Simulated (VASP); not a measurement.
# AlIr (Pm-3m) in VASP: a series of runs, part 2 of 2

VASP 6.6.1. The steps go on from the part before.

## Step 3: Single point, PBEsol

Input file INCAR:

```
  ALGO = Normal
  EDIFF = 1E-7
  ENCUT = 520
  GGA = PS
  ISIF = 2
  ISMEAR = -1
  LASPH = True
  LCHARG = False
  LREAL = False
  LWAVE = False
  NBANDS = 13
  NELM = 100
  PREC = Accurate
  SIGMA = 0.08
```

Input file KPOINTS:

```
k-points
0
Gamma
  14 14 14
```

Input file POSCAR:

```
AlIr
1.0
    2.9896131747      0.0000000000      0.0000000000
    0.0000000000      2.9896131747      0.0000000000
    0.0000000000      0.0000000000      2.9896131747
Al Ir
1 1
Direct
    0.0000000000      0.0000000000      0.0000000000
    0.5000000000      0.5000000000      0.5000000000
```

Potentials or basis: VASP PAW PBE potentials, release 64 (Al, Ir).

Run with:

```sh
> cat potpaw_PBE.64/Al/POTCAR potpaw_PBE.64/Ir/POTCAR > POTCAR
> mpirun -np 1 vasp_std > vasp.out
```

OUTCAR:

```text
EDIFF = 1E-7
   ENCUT = 520
   GGA = PS
   ISIF = 2
   ISMEAR = -1
   LASPH = True
   LREAL = False
   NELM = 100
   PREC = Accurate

 ion  position               nearest neighbor table
   1  0.000  0.000  0.000-   2 2.59   2 2.59   2 2.59   2 2.59   2 2.59   2 2.59   2 2.59   2 2.59

   2  0.500  0.500  0.500-   1 2.59   1 2.59   1 2.59   1 2.59   1 2.59   1 2.59   1 2.59   1 2.59

  LATTYP: Found a simple cubic cell.
 ALAT       =     2.9896131747

  Lattice vectors:

 A1 = (   2.9896131747,   0.0000000000,   0.0000000000)
 A2 = (   0.0000000000,   2.9896131747,   0.0000000000)
 A3 = (   0.0000000000,   0.0000000000,   2.9896131747)

Analysis of symmetry for initial positions (statically):
=====================================================================
 Subroutine PRICEL returns:
 Original cell was already a primitive cell.

 Routine SETGRP: Setting up the symmetry group for a
 simple cubic supercell.

 Subroutine GETGRP returns: Found 48 space group operations
 (whereof 48 operations were pure point group operations)
 out of a pool of 48 trial point group operations.

The static configuration has the point symmetry O_h .

Analysis of symmetry for dynamics (positions and initial velocities):
=====================================================================
 Subroutine PRICEL returns:
 Original cell was already a primitive cell.

 Routine SETGRP: Setting up the symmetry group for a
 simple cubic supercell.

 Subroutine GETGRP returns: Found 48 space group operations
 (whereof 48 operations were pure point group operations)
 out of a pool of 48 trial point group operations.

The dynamic configuration has the point symmetry O_h .

 Subroutine INISYM returns: Found 48 space group operations
 (whereof 48 operations are pure point group operations),
 and found     1 'primitive' translations

----------------------------------------------------------------------------------------

                                     Primitive cell

  volume of cell :      26.7205

  direct lattice vectors                    reciprocal lattice vectors
     2.989613175  0.000000000  0.000000000     0.334491435  0.000000000  0.000000000
     0.000000000  2.989613175  0.000000000     0.000000000  0.334491435  0.000000000
     0.000000000  0.000000000  2.989613175     0.000000000  0.000000000  0.334491435

  length of vectors
     2.989613175  2.989613175  2.989613175     0.334491435  0.334491435  0.334491435

  position of ions in fractional coordinates (direct lattice)
     0.000000000  0.000000000  0.000000000
     0.500000000  0.500000000  0.500000000

  ion indices of the primitive-cell ions
   primitive index   ion index
                 1           1
                 2           2

----------------------------------------------------------------------------------------

 KPOINTS: k-points

Automatic generation of k-mesh.
 Grid dimensions read from file:
 generate k-points for:   14   14   14

 Generating k-lattice:

  Cartesian coordinates                     Fractional coordinates (reciprocal lattice)
     0.023892245  0.000000000  0.000000000     0.071428571  0.000000000  0.000000000
     0.000000000  0.023892245  0.000000000     0.000000000  0.071428571  0.000000000
     0.000000000  0.000000000  0.023892245     0.000000000  0.000000000  0.071428571

[... 40 lines left out ...]
   total plane-waves  NPLWV =  13824
   dimension x,y,z NGX =    24 NGY =   24 NGZ =   24
   dimension x,y,z NGXF=    48 NGYF=   48 NGZF=   48
   ions per type =               1   1
   NGX,Y,Z   is equivalent  to a cutoff of  13.35, 13.35, 13.35 a.u.
   NGXF,Y,Z  is equivalent  to a cutoff of  26.69, 26.69, 26.69 a.u.
 SYSTEM =  unknown system
   PREC   = accura    normal or accurate (medium, high low for compatibility)
   ISTART =      0    job   : 0-new  1-cont  2-samecut
   ICHARG =      2    charge: 1-file 2-atom 10-const
   ISPIN  =      1    spin polarized calculation?
   LNONCOLLINEAR =      F non collinear calculations
   LSORBIT =      F    spin-orbit coupling
   LASPH  =      T    aspherical Exc in radial PAW
   ENCUT  =  520.0 eV  38.22 Ry    6.18 a.u.   5.56  5.56  5.56*2*pi/ulx,y,z
   NELM   =    100;   NELMIN=  2; NELMDL= -5     # of ELM steps
   EDIFF  = 0.1E-06   stopping-criterion for ELM
   LREAL  =      F    real-space projection
   EDIFFG = 0.1E-05   stopping-criterion for IOM
   NSW    =      0    number of steps for IOM
   IBRION =     -1    ionic relax: 0-MD 1-quasi-New 2-CG
   NFREE  =      0    steps in history (QN), initial steepest desc. (CG)
   ISIF   =      2    stress and relaxation
   ISYM   =      2    0-nonsym 1-usesym 2-fastsym
   POTIM  = 0.5000    time-step for ionic-motion
   TEBEG  =    0.0;   TEEND  =   0.0 temperature during run
   PSTRESS=    0.0 pullay stress
   NELECT =      12.0000    total number of electrons
   NUPDOWN=      -1.0000    fix difference up-down
   EMIN   =  10.00;   EMAX   =-10.00  energy-range for DOS
   EFERMI =   0.00;   METHOD = LEGACY
   ISMEAR =    -1;   SIGMA  =   0.08  broadening in eV -4-tet -1-fermi 0-gaus
   EFERMI_NEDOS =   21; number of points for ismear=-14 and -15
   IALGO  =     38    algorithm
   IMIX   =      4    mixing-type and parameters
     AMIX     =   0.40;   BMIX     =  1.00
     AMIX_MAG =   1.60;   BMIX_MAG =  1.00
  volume/ion in A,a.u.               =      13.36        90.16
  Fermi-wavevector in a.u.,A,eV,Ry     =   1.253681  2.369113 21.384482  1.571715
  Thomas-Fermi vector in A             =   2.387522
   LORBIT       =      0    0 simple, 1 ext, 2 COOP (PROOUT), +10 PAW based schemes
   GGA     = PS    functional components
   LHFCALC =     F    Hartree Fock is set to
   AEXX    =    0.0000 exact exchange contribution
   IVDW    =     0    specifies the selected vdW correction
   LEPSILON=     F    determine dielectric tensor
   LRPA    =     F    only Hartree local field effects (RPA)
 non-spin polarized calculation
  energy-cutoff  :      520.00
  volume of cell :       26.72
 maximum number of plane-waves:       739
 NGX is ok and might be reduce to    24
   NGX = 11   NGY = 11   NGZ = 11

 number of electron      12.0000000 magnetization

 Free energy of the ion-electron system (eV)
  ---------------------------------------------------
  ext. energy  EPLUGINS =         0.00000000
  ---------------------------------------------------
  free energy    TOTEN  =       -15.80346426 eV

  energy without entropy =      -15.79232638  energy(sigma->0) =      -15.79789532

 E-fermi :  10.8328     XC(G=0): -12.7542

 val. band max:       10.8278079197   @ k =   0.4286   0.4286   0.0000
 cond. band min:      10.8440997671   @ k =   0.5000   0.4286   0.1429
 fundamental gap:      0.0162918474
 Fermi energy:        10.8328057707

 k-point     1 :       0.0000    0.0000    0.0000
  band No.  band energies     occupation
      1      -1.5224      2.00000
      2       4.9233      2.00000
      3       4.9233      2.00000
      4       9.0251      2.00000
      5       9.0251      2.00000
      6       9.0251      2.00000
      7      15.0986      0.00000
      8      15.0986      0.00000
      9      15.0986      0.00000
     10      20.7211      0.00000
     11      20.7211      0.00000
     12      22.4205      0.00000
     13      29.2442      0.00000
[... 354 lines left out ...]
  band No.  band energies     occupation
      1       1.5625      2.00000
      2       4.5561      2.00000
      3       6.0396      2.00000
      4       7.0527      2.00000
      5       7.5171      2.00000
      6       8.4418      2.00000
      7      11.5950      0.00015
      8      15.1820      0.00000
      9      18.0849      0.00000
     10      20.0060      0.00000
     11      21.8991      0.00000
     12      23.5939      0.00000
     13      25.4538      0.00000

 [... further k-points ...]

------------------------ aborting loop because EDIFF is reached ----------------------------------------

  FORCE on cell =-STRESS in cart. coord.  units (eV):
  Direction    XX          YY          ZZ          XY          YZ          ZX
  --------------------------------------------------------------------------------------
  -------------------------------------------------------------------------------------
  Total        0.0640038      0.0640038      0.0640038     -0.0000000      0.0000000     -0.0000000
  in kB        3.8377049      3.8377049      3.8377049     -0.0000000      0.0000000     -0.0000000
  external PRESSURE =       3.8377049 kB  Pullay stress =       0.0000000 kB

 VOLUME and BASIS-vectors are now :
 -----------------------------------------------------------------------------
  energy-cutoff  :      520.00
  volume of cell :       26.72
      direct lattice vectors                 reciprocal lattice vectors
     2.989613175  0.000000000  0.000000000     0.334491435  0.000000000  0.000000000
     0.000000000  2.989613175  0.000000000     0.000000000  0.334491435  0.000000000
     0.000000000  0.000000000  2.989613175     0.000000000  0.000000000  0.334491435

 POSITION                                       TOTAL-FORCE (eV/Angst)
 -----------------------------------------------------------------------------------
      0.00000      0.00000      0.00000         0.000000      0.000000      0.000000
      1.49481      1.49481      1.49481         0.000000      0.000000      0.000000
 -----------------------------------------------------------------------------------
    total drift:                                0.000000     -0.000000     -0.000000

  FREE ENERGIE OF THE ION-ELECTRON SYSTEM (eV)
  ---------------------------------------------------
  free  energy   TOTEN  =       -15.8034642583 eV

  energy  without entropy=      -15.7923263786  energy(sigma->0) =      -15.79789532
```

Wall time 19 s (1 thread of Intel Xeon 6975P-C (Granite Rapids), shared host); peak memory 0.17 GiB.

Results:

```
Free energy            : -15.8035 eV
Pressure               : 0.4 GPa
Band gap on the k mesh : none (metal or under the smearing width)
```

Caveat: the PAW data sets were made with another functional, which shifts forces and pressure a little.
